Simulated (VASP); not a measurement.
# ZrPbO3 (P4/mmm) in VASP: further runs, part 2 of 2

VASP 6.6.1.

### 4 Single point, r2SCAN

The input, POSCAR:

```
ZrPbO3
1.0
    4.4432324813      0.0000000000      0.0000000000
    0.0000000000      4.4432324813      0.0000000000
    0.0000000000      0.0000000000      3.7767476091
Zr Pb O
1 1 3
Direct
    0.0000000000      0.0000000000      0.0000000000
    0.5000000000      0.5000000000      0.5000000000
    0.5000000000      0.0000000000      0.0000000000
    0.0000000000      0.0000000000      0.5000000000
    0.0000000000      0.5000000000      0.0000000000
```

The input, INCAR.step1:

```
SYSTEM = ZrPbO3
ALGO = Normal ; EDIFF = 1E-4
ENCUT = 520 ; GGA = PE
ISMEAR = 0 ; LASPH = .TRUE.
LCHARG = .FALSE. ; LREAL = .FALSE.
LWAVE = .TRUE. ; NBANDS = 30
NELM = 80 ; PREC = Accurate
SIGMA = 0.05
```

The input, INCAR.step2:

```
SYSTEM = ZrPbO3
ALGO = Normal ; EDIFF = 1E-6
ENCUT = 520 ; ISIF = 2
ISMEAR = 0 ; ISTART = 1
LASPH = .TRUE. ; LCHARG = .FALSE.
LMIXTAU = .TRUE. ; LREAL = .FALSE.
LWAVE = .FALSE. ; METAGGA = R2SCAN
NBANDS = 30 ; NELM = 80
PREC = Accurate ; SIGMA = 0.05
```

The input, KPOINTS:

```
k-points
0
G
  6 6 6
  0 0 0
```

Command:

```sh
> cat potpaw_PBE.64/Zr_sv/POTCAR potpaw_PBE.64/Pb_d/POTCAR potpaw_PBE.64/O/POTCAR > POTCAR
> cp INCAR.step1 INCAR
> mpirun -np 1 vasp_std > vasp.out
> cp INCAR.step2 INCAR
> mpirun -np 1 vasp_std > vasp.out
```

It took 4 min on 1 thread of AMD EPYC 9R45 (Zen 5), shared host; peak memory 0.22 GiB.

It converged, with:

```yaml
Free_energy: -109.2865 eV
Pressure: 1.7 GPa
Band_gap_on_the_k_mesh: 1.77 eV, direct
```

Stress tensor (GPa, compression positive):
```
-13.80   0.00   0.00
  0.00 -13.80   0.00
  0.00   0.00  32.82
```

Levels at points of the mesh, in eV from the valence-band top:
```
           k point  band 18  band 19  band 20  band 21  band 22  band 23  band 24  band 25  band 26  band 27
(0.00, 0.00, 0.00)    -1.44    -0.79    -0.76    -0.76    -0.03     3.73     4.16     4.16     6.24     6.24
(0.50, 0.00, 0.00)    -1.75    -1.03    -0.84    -0.29    -0.07     2.80     4.18     4.79     5.34     6.66
(0.50, 0.50, 0.00)    -1.44    -1.44    -0.80    -0.37    -0.18     3.97     3.97     5.56     5.56     5.67
(0.00, 0.00, 0.50)    -1.75    -1.32    -0.77    -0.77     0.00     1.77     3.91     4.92     4.92     6.74
(0.50, 0.00, 0.50)    -2.52    -2.41    -1.86    -1.23    -0.10     4.02     4.19     5.18     5.46     7.55
(0.50, 0.50, 0.50)    -3.32    -3.30    -0.49    -0.49    -0.40     5.23     5.98     5.98     6.48     8.25
```

Caveat: the PAW data sets were made with another functional, which shifts forces and pressure a little; spin-orbit coupling is left out, which moves the levels of the heavy elements. A k mesh can miss the band edges.

### 5 Single point, r2SCAN

Edit POSCAR of step 4 so:

```diff
@@ -2,5 +2,5 @@
 1.0
-    4.4432324813      0.0000000000      0.0000000000
-    0.0000000000      4.4432324813      0.0000000000
-    0.0000000000      0.0000000000      3.7767476091
+    3.9607575961      0.0000000000      0.0000000000
+    0.0000000000      3.9607575961      0.0000000000
+    0.0000000000      0.0000000000      4.7529091154
 Zr Pb O
```

The input, INCAR.step1:

```
PREC = Accurate
ENCUT = 520
ISMEAR = 0
SIGMA = 0.05
LREAL = F
LASPH = T
NELM = 100
NBANDS = 30
GGA = PE
ALGO = Normal
EDIFF = 1E-4
LWAVE = T
LCHARG = F
```

The input, INCAR.step2:

```
PREC = Accurate
ENCUT = 520
EDIFF = 1E-7
ISMEAR = 0
SIGMA = 0.05
LREAL = F
LASPH = T
NELM = 100
ALGO = Normal
ISIF = 2
LWAVE = F
LCHARG = F
METAGGA = R2SCAN
LMIXTAU = T
NBANDS = 30
ISTART = 1
```

The input, KPOINTS:

```
Automatic mesh
0
Gamma
  6 6 6
```

Command:

```sh
> cat potpaw_PBE.64/Zr_sv/POTCAR potpaw_PBE.64/Pb_d/POTCAR potpaw_PBE.64/O/POTCAR > POTCAR
> cp INCAR.step1 INCAR
> mpirun -np 1 vasp_std > vasp.out
> cp INCAR.step2 INCAR
> mpirun -np 1 vasp_std > vasp.out
```

Wall time 3.8 min (1 thread of AMD EPYC 9R45 (Zen 5), shared host); peak memory 0.21 GiB.

It converged, with:

| Quantity | Value |
| --- | --- |
| Free energy | -109.4373 eV |
| Pressure | 2.5 GPa |
| Band gap on the k mesh | 2.06 eV, indirect (least direct gap 2.08 eV) |

Stress tensor (GPa, compression positive):
```
 12.56   0.00   0.00
  0.00  12.56   0.00
  0.00   0.00 -17.57
```

Levels at points of the mesh, in eV from the valence-band top:
| k point | band 18 | band 19 | band 20 | band 21 | band 22 | band 23 | band 24 | band 25 | band 26 | band 27 |
| --- | --- | --- | --- | --- | --- | --- | --- | --- | --- | --- |
| (0.00, 0.00, 0.00) | -1.29 | -1.29 | -0.96 | -0.48 | -0.48 | 3.81 | 3.81 | 4.22 | 5.54 | 5.99 |
| (0.50, 0.00, 0.00) | -1.67 | -1.37 | -1.02 | -0.57 | -0.03 | 2.06 | 3.92 | 4.56 | 5.57 | 6.58 |
| (0.50, 0.50, 0.00) | -2.91 | -2.90 | -2.90 | -1.56 | 0.00 | 3.62 | 5.01 | 5.01 | 6.44 | 6.69 |
| (0.00, 0.00, 0.50) | -1.69 | -1.58 | -1.06 | -0.50 | -0.50 | 2.89 | 4.22 | 4.57 | 4.57 | 7.03 |
| (0.50, 0.00, 0.50) | -2.41 | -2.00 | -1.54 | -0.72 | -0.19 | 3.62 | 4.10 | 4.88 | 5.04 | 6.85 |
| (0.50, 0.50, 0.50) | -4.24 | -3.01 | -0.97 | -0.97 | -0.01 | 5.33 | 5.79 | 5.79 | 7.18 | 7.18 |

Caveat: the PAW data sets were made with another functional, which shifts forces and pressure a little; spin-orbit coupling is left out, which moves the levels of the heavy elements. A k mesh can miss the band edges.

### 6 Single point, r2SCAN

Edit POSCAR of step 5 so:

```diff
@@ -2,5 +2,5 @@
 1.0
-    3.9607575961      0.0000000000      0.0000000000
-    0.0000000000      3.9607575961      0.0000000000
-    0.0000000000      0.0000000000      4.7529091154
+    4.5723606470      0.0000000000      0.0000000000
+    0.0000000000      4.5723606470      0.0000000000
+    0.0000000000      0.0000000000      3.5664413047
 Zr Pb O
```

The input, INCAR.step1:

```
SYSTEM = ZrPbO3
PREC = Accurate
ENCUT = 520
ISMEAR = 0
SIGMA = 0.05
LREAL = .FALSE.
LASPH = .TRUE.
NELM = 80
NBANDS = 30
GGA = PE
ALGO = Normal
EDIFF = 1E-4
LWAVE = .TRUE.
LCHARG = .FALSE.
```

The input, INCAR.step2:

```
SYSTEM = ZrPbO3
PREC = Accurate
ENCUT = 520
EDIFF = 1E-6
ISMEAR = 0
SIGMA = 0.05
LREAL = .FALSE.
LASPH = .TRUE.
NELM = 80
ALGO = Normal
ISIF = 2
LWAVE = .FALSE.
LCHARG = .FALSE.
METAGGA = R2SCAN
LMIXTAU = .TRUE.
NBANDS = 30
ISTART = 1
```

The input, KPOINTS:

```
regular mesh
0
G
  6 6 6
  0 0 0
```

Potentials or basis: VASP PAW PBE potentials, release 64 (Zr_sv, Pb_d, O).

Command:

```sh
> cat potpaw_PBE.64/Zr_sv/POTCAR potpaw_PBE.64/Pb_d/POTCAR potpaw_PBE.64/O/POTCAR > POTCAR
> cp INCAR.step1 INCAR
> mpirun -np 1 vasp_std > vasp.out
> cp INCAR.step2 INCAR
> mpirun -np 1 vasp_std > vasp.out
```

OUTCAR:

```text
SYSTEM = ZrPbO3
   PREC = Accurate
   ENCUT = 520
   EDIFF = 1E-6
   ISMEAR = 0
   LREAL = .FALSE.
   LASPH = .TRUE.
   NELM = 80
   ISIF = 2
   METAGGA = R2SCAN
   ISTART = 1

 ion  position               nearest neighbor table
   1  0.000  0.000  0.000-   4 1.78   4 1.78   5 2.29   3 2.29   5 2.29   3 2.29   2 3.69   2 3.69
                             2 3.69   2 3.69   2 3.69   2 3.69   2 3.69   2 3.69
[... 1002 lines left out ...]
  --------------------------------------------------------------------------------------
  -------------------------------------------------------------------------------------
  Total       -8.0909065     -8.0909065     32.9493288      0.0000000      0.0000000      0.0000000
  in kB     -173.8568183   -173.8568183    708.0128126      0.0000000      0.0000000      0.0000000
  external PRESSURE =     120.0997254 kB  Pullay stress =       0.0000000 kB

 VOLUME and BASIS-vectors are now :
 -----------------------------------------------------------------------------
  energy-cutoff  :      520.00
  volume of cell :       74.56
      direct lattice vectors                 reciprocal lattice vectors
     4.572360647  0.000000000  0.000000000     0.218705408  0.000000000  0.000000000
     0.000000000  4.572360647  0.000000000     0.000000000  0.218705408  0.000000000
     0.000000000  0.000000000  3.566441305     0.000000000  0.000000000  0.280391548

 POSITION                                       TOTAL-FORCE (eV/Angst)
 -----------------------------------------------------------------------------------
      0.00000      0.00000      0.00000         0.000000      0.000000      0.000000
      2.28618      2.28618      1.78322         0.000000      0.000000      0.000000
      2.28618      0.00000      0.00000         0.000000      0.000000      0.000000
      0.00000      0.00000      1.78322         0.000000      0.000000      0.000000
      0.00000      2.28618      0.00000         0.000000      0.000000      0.000000
 -----------------------------------------------------------------------------------
    total drift:                                0.000000      0.000000     -0.000000

  FREE ENERGIE OF THE ION-ELECTRON SYSTEM (eV)
  ---------------------------------------------------
  free  energy   TOTEN  =      -107.5207708360 eV

  energy  without entropy=     -107.5207708360  energy(sigma->0) =     -107.52077084
```

OUTCAR.step1:

```text
SYSTEM = ZrPbO3
   PREC = Accurate
   ENCUT = 520
   ISMEAR = 0
   LREAL = .FALSE.
   LASPH = .TRUE.
[... 1028 lines left out ...]
      2.28618      0.00000      0.00000         0.000000      0.000000      0.000000
      0.00000      0.00000      1.78322         0.000000      0.000000      0.000000
      0.00000      2.28618      0.00000         0.000000      0.000000      0.000000
 -----------------------------------------------------------------------------------
    total drift:                                0.000000      0.000000     -0.000000

  FREE ENERGIE OF THE ION-ELECTRON SYSTEM (eV)
  ---------------------------------------------------
  free  energy   TOTEN  =       -36.4687299817 eV

  energy  without entropy=      -36.4680638890  energy(sigma->0) =      -36.46839694
```

OSZICAR.step1:

```text
N       E                     dE             d eps       ncg     rms          rms(c)
DAV:   1     0.535525137802E+03    0.53553E+03   -0.23092E+04  2400   0.168E+03
DAV:   2     0.164643456250E+02   -0.51906E+03   -0.48640E+03  2648   0.469E+02
DAV:   3    -0.422019881028E+02   -0.58666E+02   -0.57347E+02  3052   0.165E+02
DAV:   4    -0.453098185471E+02   -0.31078E+01   -0.30962E+01  3928   0.346E+01
DAV:   5    -0.453963284220E+02   -0.86510E-01   -0.86443E-01  3132   0.460E+00    0.403E+01
DAV:   6    -0.368627144581E+02    0.85336E+01   -0.43473E+01  3042   0.413E+01    0.155E+01
DAV:   7    -0.365727698412E+02    0.28994E+00   -0.45682E+00  3068   0.139E+01    0.112E+01
DAV:   8    -0.364639444950E+02    0.10883E+00   -0.52070E-01  3416   0.672E+00    0.231E+00
DAV:   9    -0.364681651503E+02   -0.42207E-02   -0.78734E-02  3042   0.189E+00    0.422E-01
DAV:  10    -0.364687280472E+02   -0.56290E-03   -0.10829E-02  3278   0.135E+00    0.277E-01
DAV:  11    -0.364687075630E+02    0.20484E-04   -0.16012E-03  3578   0.354E-01    0.814E-02
DAV:  12    -0.364687299817E+02   -0.22419E-04   -0.23036E-04  2544   0.184E-01
   1 F= -.36468730E+02 E0= -.36468397E+02  d E =-.666093E-03
```

Run time: 3.5 min. Hardware: 1 thread of AMD EPYC 9R45 (Zen 5), shared host; peak memory 0.22 GiB.

What came out:

- Free energy: -107.5208 eV
- Pressure: 12.0 GPa
- Band gap on the k mesh: 0.45 eV, indirect (least direct gap 1.20 eV)

Levels at points of the mesh, in eV from the valence-band top:
| k point | band 20 | band 21 | band 22 | band 23 | band 24 | band 25 |
| --- | --- | --- | --- | --- | --- | --- |
| (0.00, 0.00, 0.00) | -1.59 | -1.31 | 0.00 | 2.84 | 3.52 | 3.52 |
| (0.50, 0.00, 0.00) | -1.45 | -0.96 | -0.02 | 2.04 | 3.53 | 3.78 |
| (0.50, 0.50, 0.00) | -1.24 | -1.17 | -0.04 | 2.86 | 2.86 | 4.61 |
| (0.00, 0.00, 0.50) | -1.54 | -1.54 | -0.75 | 0.45 | 3.16 | 3.93 |
| (0.50, 0.00, 0.50) | -2.49 | -2.00 | -0.94 | 2.73 | 3.34 | 4.49 |
| (0.50, 0.50, 0.50) | -1.66 | -1.66 | -1.25 | 3.92 | 5.35 | 5.35 |

Caveat: the PAW data sets were made with another functional, which shifts forces and pressure a little; spin-orbit coupling is left out, which moves the levels of the heavy elements.

### 7 Summary

| cell | gap on the mesh (eV) | pressure (GPa) |
| --- | --- | --- |
| a = 4.725, b = 4.725, c = 3.340 Å, 5 atoms | none | 28.1 |
| a = 3.750, b = 3.750, c = 5.302 Å, 5 atoms | 1.38 | 22.3 |
| a = 4.443, b = 4.443, c = 3.777 Å, 5 atoms | 1.77 | 1.7 |
| a = 3.961, b = 3.961, c = 4.753 Å, 5 atoms | 2.06 | 2.5 |
| a = 4.572, b = 4.572, c = 3.566 Å, 5 atoms | 0.45 | 12.0 |

Alike in all rows: task single point; level r2SCAN; potentials or basis VASP PAW PBE potentials, release 64 (Zr_sv, Pb_d, O); no spin polarisation; k mesh 6 × 6 × 6; cutoff (eV) 520; smearing gaussian 0.05 eV.

Caveats: the PAW data sets were made with another functional, which shifts forces and pressure a little; spin-orbit coupling is left out, which moves the levels of the heavy elements.

Absolute energies hang on the potentials; compare differences alone.
